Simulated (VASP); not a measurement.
# Sc3Hg (Pm-3m) in VASP: further runs

The runs below take Sc3Hg through single point, with PBEsol+D3(BJ).

Everything below comes from runs of VASP 6.6.1. Logs are shortened: lines on timing, memory, paths and dates and some standing lists are left out, and cuts for length are marked.

## (1) The cell of the first run

Symmetry: Pm-3m, No. 221, cubic system. Conventional cell: a = 4.465 Å, b = 4.465 Å, c = 4.465 Å, α = 90.00°, β = 90.00°, γ = 90.00°. Sc (site symmetry 4/mmm) has 8 Sc at 3.16 Å and 4 Hg at 3.16 Å within 4.2 Å. Hg (site symmetry m-3m) has 12 Sc at 3.16 Å within 4.2 Å.

## (2) Single point, PBEsol+D3(BJ)

Input file INCAR:

```
PREC = Accurate
ENCUT = 520
EDIFF = 1E-7
ISMEAR = 1
SIGMA = 0.1
LREAL = False
LASPH = True
NELM = 60
ALGO = Normal
ISIF = 2
LWAVE = False
LCHARG = True
GGA = PS
IVDW = 12
LELF = True
LVHAR = True
NBANDS = 30
```

Input file KPOINTS:

```
Automatic mesh
0
Gamma
  5 5 5
```

Input file POSCAR:

```
Sc3Hg
1.0
    4.4646510000      0.0000000000      0.0000000000
    0.0000000000      4.4646510000      0.0000000000
    0.0000000000      0.0000000000      4.4646510000
Sc Hg
3 1
Direct
    0.0000000000      0.5000000000      0.5000000000
    0.5000000000      0.0000000000      0.5000000000
    0.5000000000      0.5000000000      0.0000000000
    0.0000000000      0.0000000000      0.0000000000
```

Potentials or basis: VASP PAW PBE potentials, release 64 (Sc_sv, Hg).

On the command line:

```bash
$ cat potpaw_PBE.64/Sc_sv/POTCAR potpaw_PBE.64/Hg/POTCAR > POTCAR
$ mpirun -np 1 vasp_std > vasp.out
```

OUTCAR:

```text
PREC = Accurate
   ENCUT = 520
   EDIFF = 1E-7
   ISMEAR = 1
   LREAL = False
   LASPH = True
   NELM = 60
   ISIF = 2
   GGA = PS
   IVDW = 12
 IVDW          = 12

 ion  position               nearest neighbor table
   1  0.000  0.500  0.500-   2 3.16   3 3.16   4 3.16   3 3.16   4 3.16   2 3.16   4 3.16   4 3.16
                             2 3.16   3 3.16   3 3.16   2 3.16
   2  0.500  0.000  0.500-   1 3.16   3 3.16   4 3.16   3 3.16   4 3.16   1 3.16   3 3.16   3 3.16
                             1 3.16   4 3.16   4 3.16   1 3.16
   3  0.500  0.500  0.000-   1 3.16   2 3.16   4 3.16   1 3.16   2 3.16   2 3.16   4 3.16   2 3.16
                             1 3.16   4 3.16   1 3.16   4 3.16
   4  0.000  0.000  0.000-   1 3.16   2 3.16   3 3.16   1 3.16   2 3.16   1 3.16   3 3.16   1 3.16
                             2 3.16   3 3.16   2 3.16   3 3.16

  LATTYP: Found a simple cubic cell.
 ALAT       =     4.4646510000

  Lattice vectors:

 A1 = (   4.4646510000,   0.0000000000,   0.0000000000)
 A2 = (   0.0000000000,   4.4646510000,   0.0000000000)
 A3 = (   0.0000000000,   0.0000000000,   4.4646510000)

Analysis of symmetry for initial positions (statically):
=====================================================================
 Subroutine PRICEL returns:
 Original cell was already a primitive cell.

 Routine SETGRP: Setting up the symmetry group for a
 simple cubic supercell.

 Subroutine GETGRP returns: Found 48 space group operations
 (whereof 48 operations were pure point group operations)
 out of a pool of 48 trial point group operations.

The static configuration has the point symmetry O_h .

Analysis of symmetry for dynamics (positions and initial velocities):
=====================================================================
 Subroutine PRICEL returns:
 Original cell was already a primitive cell.

 Routine SETGRP: Setting up the symmetry group for a
 simple cubic supercell.

 Subroutine GETGRP returns: Found 48 space group operations
 (whereof 48 operations were pure point group operations)
 out of a pool of 48 trial point group operations.

The dynamic configuration has the point symmetry O_h .

 Subroutine INISYM returns: Found 48 space group operations
 (whereof 48 operations are pure point group operations),
 and found     1 'primitive' translations

----------------------------------------------------------------------------------------

                                     Primitive cell

  volume of cell :      88.9944

  direct lattice vectors                    reciprocal lattice vectors
     4.464651000  0.000000000  0.000000000     0.223981673  0.000000000  0.000000000
     0.000000000  4.464651000  0.000000000     0.000000000  0.223981673  0.000000000
     0.000000000  0.000000000  4.464651000     0.000000000  0.000000000  0.223981673

  length of vectors
     4.464651000  4.464651000  4.464651000     0.223981673  0.223981673  0.223981673

  position of ions in fractional coordinates (direct lattice)
     0.000000000  0.500000000  0.500000000
     0.500000000  0.000000000  0.500000000
     0.500000000  0.500000000  0.000000000
     0.000000000  0.000000000  0.000000000

  ion indices of the primitive-cell ions
   primitive index   ion index
                 1           1
                 2           2
                 3           3
                 4           4

----------------------------------------------------------------------------------------

 KPOINTS: Automatic mesh

Automatic generation of k-mesh.
 Grid dimensions read from file:
 generate k-points for:    5    5    5

 Generating k-lattice:

  Cartesian coordinates                     Fractional coordinates (reciprocal lattice)
     0.044796335  0.000000000  0.000000000     0.200000000  0.000000000  0.000000000
     0.000000000  0.044796335  0.000000000     0.000000000  0.200000000  0.000000000
     0.000000000  0.000000000  0.044796335     0.000000000  0.000000000  0.200000000

  Length of vectors
     0.044796335  0.044796335  0.044796335

  Shift w.r.t. Gamma in fractional coordinates (k-lattice)
     0.000000000  0.000000000  0.000000000

 Subroutine IBZKPT returns following result:
 ===========================================

 Found     10 irreducible k-points:

 Following reciprocal coordinates:
            Coordinates               Weight
  0.000000  0.000000  0.000000      1.000000
  0.200000  0.000000  0.000000      6.000000
  0.400000  0.000000  0.000000      6.000000
  0.200000  0.200000  0.000000     12.000000
  0.400000  0.200000  0.000000     24.000000
  0.400000  0.400000  0.000000     12.000000
  0.200000  0.200000  0.200000      8.000000
  0.400000  0.200000  0.200000     24.000000
  0.400000  0.400000  0.200000     24.000000
  0.400000  0.400000  0.400000      8.000000
   k-points           NKPTS =     10   k-points in BZ     NKDIM =     10   number of bands    NBANDS=     30
   number of dos      NEDOS =    301   number of ions     NIONS =      4
   total plane-waves  NPLWV =  46656
   dimension x,y,z NGX =    36 NGY =   36 NGZ =   36
   dimension x,y,z NGXF=    72 NGYF=   72 NGZF=   72
   ions per type =               3   1
   NGX,Y,Z   is equivalent  to a cutoff of  13.40, 13.40, 13.40 a.u.
   NGXF,Y,Z  is equivalent  to a cutoff of  26.81, 26.81, 26.81 a.u.
 SYSTEM =  unknown system
   PREC   = accura    normal or accurate (medium, high low for compatibility)
   ISTART =      0    job   : 0-new  1-cont  2-samecut
   ICHARG =      2    charge: 1-file 2-atom 10-const
   ISPIN  =      1    spin polarized calculation?
   LNONCOLLINEAR =      F non collinear calculations
   LSORBIT =      F    spin-orbit coupling
   LASPH  =      T    aspherical Exc in radial PAW
   ENCUT  =  520.0 eV  38.22 Ry    6.18 a.u.   8.30  8.30  8.30*2*pi/ulx,y,z
   NELM   =     60;   NELMIN=  2; NELMDL= -5     # of ELM steps
   EDIFF  = 0.1E-06   stopping-criterion for ELM
   LREAL  =      F    real-space projection
   EDIFFG = 0.1E-05   stopping-criterion for IOM
   NSW    =      0    number of steps for IOM
   IBRION =     -1    ionic relax: 0-MD 1-quasi-New 2-CG
   NFREE  =      0    steps in history (QN), initial steepest desc. (CG)
   ISIF   =      2    stress and relaxation
   ISYM   =      2    0-nonsym 1-usesym 2-fastsym
   POTIM  = 0.5000    time-step for ionic-motion
   TEBEG  =    0.0;   TEEND  =   0.0 temperature during run
   PSTRESS=    0.0 pullay stress
   NELECT =      45.0000    total number of electrons
   NUPDOWN=      -1.0000    fix difference up-down
   EMIN   =  10.00;   EMAX   =-10.00  energy-range for DOS
   EFERMI =   0.00;   METHOD = LEGACY
   ISMEAR =     1;   SIGMA  =   0.10  broadening in eV -4-tet -1-fermi 0-gaus
   EFERMI_NEDOS =   21; number of points for ismear=-14 and -15
   IALGO  =     38    algorithm
   IMIX   =      4    mixing-type and parameters
     AMIX     =   0.40;   BMIX     =  1.00
     AMIX_MAG =   1.60;   BMIX_MAG =  1.00
  volume/ion in A,a.u.               =      22.25       150.14
  Fermi-wavevector in a.u.,A,eV,Ry     =   1.304242  2.464660 23.144149  1.701047
  Thomas-Fermi vector in A             =   2.435191
   LORBIT       =      0    0 simple, 1 ext, 2 COOP (PROOUT), +10 PAW based schemes
   GGA     = PS    functional components
   LHFCALC =     F    Hartree Fock is set to
   AEXX    =    0.0000 exact exchange contribution
   IVDW    =    12    specifies the selected vdW correction
   LEPSILON=     F    determine dielectric tensor
   LRPA    =     F    only Hartree local field effects (RPA)
 non-spin polarized calculation
 Methfessel and Paxton  Order N= 1 SIGMA  =   0.10
  energy-cutoff  :      520.00
  volume of cell :       88.99
 maximum number of plane-waves:      2425
 NGX is ok and might be reduce to    36
   NGX = 17   NGY = 17   NGZ = 17

 number of electron      44.9999993 magnetization

 Free energy of the ion-electron system (eV)
  ---------------------------------------------------
  ext. energy  EPLUGINS =         0.00000000
  ---------------------------------------------------
  free energy    TOTEN  =       -21.49028943 eV

  energy without entropy =      -21.48714109  energy(sigma->0) =      -21.48923998

 E-fermi :   4.1405     XC(G=0): -10.6597

 val. band max:        4.0782503746   @ k =   0.4000   0.0000   0.0000
 cond. band min:       4.1617645325   @ k =   0.2000   0.2000   0.0000
 fundamental gap:      0.0835141579
 Fermi energy:         4.1405298218

 k-point     1 :       0.0000    0.0000    0.0000
  band No.  band energies     occupation
      1     -45.3295      2.00000
      2     -45.2383      2.00000
      3     -45.2383      2.00000
      4     -24.1988      2.00000
      5     -24.1988      2.00000
      6     -24.1988      2.00000
[... 22 lines left out ...]
     29       6.6770      0.00000
     30       6.6770      0.00000

 k-point     2 :       0.2000    0.0000    0.0000
  band No.  band energies     occupation
      1     -45.3218      2.00000
      2     -45.2459      2.00000
      3     -45.2382      2.00000
      4     -24.1792      2.00000
      5     -24.1792      2.00000
      6     -24.1683      2.00000
[... 22 lines left out ...]
     29       6.9221      0.00000
     30       6.9422      0.00000

 k-point     3 :       0.4000    0.0000    0.0000
  band No.  band energies     occupation
      1     -45.3039      2.00000
      2     -45.2636      2.00000
      3     -45.2381      2.00000
      4     -24.1385      2.00000
      5     -24.1385      2.00000
      6     -24.0871      2.00000
[... 22 lines left out ...]
     29       6.3445      0.00000
     30       6.5295      0.00000

 k-point     4 :       0.2000    0.2000    0.0000
  band No.  band energies     occupation
      1     -45.3147      2.00000
      2     -45.2487      2.00000
      3     -45.2423      2.00000
      4     -24.1916      2.00000
      5     -24.1589      2.00000
      6     -24.1177      2.00000
[... 154 lines left out ...]
     29       6.3915      0.00000
     30       6.5950      0.00000

 k-point     9 :       0.4000    0.4000    0.2000
  band No.  band energies     occupation
      1     -45.2806      2.00000
      2     -45.2653      2.00000
      3     -45.2589      2.00000
      4     -24.2294      2.00000
      5     -24.1585      2.00000
      6     -24.1025      2.00000
[... 22 lines left out ...]
     29       6.5155      0.00000
     30       6.5704      0.00000

 k-point    10 :       0.4000    0.4000    0.4000
  band No.  band energies     occupation
      1     -45.2739      2.00000
      2     -45.2652      2.00000
      3     -45.2652      2.00000
      4     -24.2904      2.00000
      5     -24.1596      2.00000
      6     -24.1566      2.00000
[... 22 lines left out ...]
     29       6.6148      0.00000
     30       6.7354      0.00000

------------------------ aborting loop because EDIFF is reached ----------------------------------------

 Edisp (eV)   -1.76621

 E8    (eV) :    -1.2418

  FORCE on cell =-STRESS in cart. coord.  units (eV):
  Direction    XX          YY          ZZ          XY          YZ          ZX
  --------------------------------------------------------------------------------------
  -------------------------------------------------------------------------------------
  Total      -3.23511    -3.23511    -3.23511     0.00000     0.00000     0.00000
  in kB     -58.24206   -58.24206   -58.24206     0.00000     0.00000     0.00000
  external pressure =      -58.24 kB  Pullay stress =        0.00 kB

 VOLUME and BASIS-vectors are now :
 -----------------------------------------------------------------------------
  energy-cutoff  :      520.00
  volume of cell :       88.99
      direct lattice vectors                 reciprocal lattice vectors
     4.464651000  0.000000000  0.000000000     0.223981673  0.000000000  0.000000000
     0.000000000  4.464651000  0.000000000     0.000000000  0.223981673  0.000000000
     0.000000000  0.000000000  4.464651000     0.000000000  0.000000000  0.223981673

 POSITION                                       TOTAL-FORCE (eV/Angst)
 -----------------------------------------------------------------------------------
      0.00000      2.23233      2.23233         0.000000      0.000000      0.000000
      2.23233      0.00000      2.23233         0.000000      0.000000      0.000000
      2.23233      2.23233      0.00000         0.000000      0.000000      0.000000
      0.00000      0.00000      0.00000         0.000000      0.000000      0.000000
 -----------------------------------------------------------------------------------
    total drift:                                0.000000      0.000000      0.000000

  FREE ENERGIE OF THE ION-ELECTRON SYSTEM (eV)
  ---------------------------------------------------
  free  energy   TOTEN  =       -23.2564948201 eV

  energy  without entropy=      -23.2533464855  energy(sigma->0) =      -23.25544538
```

It took 27 s on 1 thread of Intel Xeon 6975P-C, shared host; peak memory 0.22 GiB.

Results:

| Item | Value |
| --- | --- |
| Free energy | -23.2565 eV |
| Pressure | -5.8 GPa |
| Dispersion energy per atom | -0.442 eV |

Caveat: the PAW data sets were made with another functional, which shifts forces and pressure a little; spin-orbit coupling is left out, which moves the levels of the heavy elements; pairwise dispersion overbinds metals, which lowers pressure and volume.

## (3) Single point, PBEsol+D3(BJ)

This run uses another cell than the first one, of 22.80 Å³/atom, 1.025 times its volume.

Input file INCAR:

```
SYSTEM = Sc3Hg
PREC = Accurate
ENCUT = 520
EDIFF = 1E-7
ISMEAR = 1
SIGMA = 0.1
LREAL = .FALSE.
LASPH = .TRUE.
NELM = 80
ALGO = Normal
ISIF = 2
LWAVE = .FALSE.
LCHARG = .FALSE.
GGA = PS
IVDW = 12
NBANDS = 30
```

Input file KPOINTS:

```
regular mesh
0
G
  5 5 5
  0 0 0
```

Input file POSCAR:

```
Sc3Hg
1.0
    4.5015506155      0.0000000000      0.0000000000
    0.0000000000      4.5015506155      0.0000000000
    0.0000000000      0.0000000000      4.5015506155
Sc Hg
3 1
Direct
    0.0000000000      0.5000000000      0.5000000000
    0.5000000000      0.0000000000      0.5000000000
    0.5000000000      0.5000000000      0.0000000000
    0.0000000000      0.0000000000      0.0000000000
```

Potentials or basis: VASP PAW PBE potentials, release 64 (Sc_sv, Hg).

On the command line:

```bash
$ cat potpaw_PBE.64/Sc_sv/POTCAR potpaw_PBE.64/Hg/POTCAR > POTCAR
$ mpirun -np 1 vasp_std > vasp.out
```

Wall time 24 s (1 thread of Intel Xeon 6975P-C, shared host); peak memory 0.22 GiB.

The run converged. Its results:

```
Free energy                : -23.1675 eV
Pressure                   : -7.1 GPa
Dispersion energy per atom : -0.430 eV
```

Levels at points of the mesh, in eV from the Fermi level:
```csv
k point,band 19,band 20,band 21,band 22,band 23,band 24,band 25,band 26
"(0.00, 0.00, 0.00)",-2.54,-0.14,-0.14,-0.14,-0.13,-0.13,1.18,1.18
```

Caveat: the PAW data sets were made with another functional, which shifts forces and pressure a little; spin-orbit coupling is left out, which moves the levels of the heavy elements; pairwise dispersion overbinds metals, which lowers pressure and volume.

## (4) Single point, PBEsol+D3(BJ)

This run uses another cell than the first one, of 23.36 Å³/atom, 1.050 times its volume.

Input file INCAR:

```
  ALGO = Normal
  EDIFF = 1E-6
  ENCUT = 520
  GGA = PS
  ISIF = 2
  ISMEAR = 1
  IVDW = 12
  LASPH = True
  LCHARG = False
  LREAL = False
  LWAVE = False
  NBANDS = 30
  NELM = 80
  PREC = Accurate
  SIGMA = 0.1
```

Input file KPOINTS:

```
k-points
0
Gamma
  5 5 5
```

Input file POSCAR:

```
Sc3Hg
1.0
    4.5378550108      0.0000000000      0.0000000000
    0.0000000000      4.5378550108      0.0000000000
    0.0000000000      0.0000000000      4.5378550108
Sc Hg
3 1
Direct
    0.0000000000      0.5000000000      0.5000000000
    0.5000000000      0.0000000000      0.5000000000
    0.5000000000      0.5000000000      0.0000000000
    0.0000000000      0.0000000000      0.0000000000
```

On the command line:

```bash
$ cat potpaw_PBE.64/Sc_sv/POTCAR potpaw_PBE.64/Hg/POTCAR > POTCAR
$ mpirun -np 1 vasp_std > vasp.out
```

It took 20 s on 1 thread of Intel Xeon 6975P-C, shared host; peak memory 0.22 GiB.

It converged, with:

```
Free energy                : -23.0616 eV
Pressure                   : -8.3 GPa
Dispersion energy per atom : -0.420 eV
```

Levels at points of the mesh, in eV from the Fermi level:
```tsv
k point	band 19	band 20	band 21	band 22	band 23	band 24	band 25	band 26
(0.00, 0.00, 0.00)	-2.48	-0.14	-0.14	-0.14	-0.14	-0.14	1.14	1.14
```

Caveat: the PAW data sets were made with another functional, which shifts forces and pressure a little; spin-orbit coupling is left out, which moves the levels of the heavy elements; pairwise dispersion overbinds metals, which lowers pressure and volume.

(Part 1 of 2 ends here.)
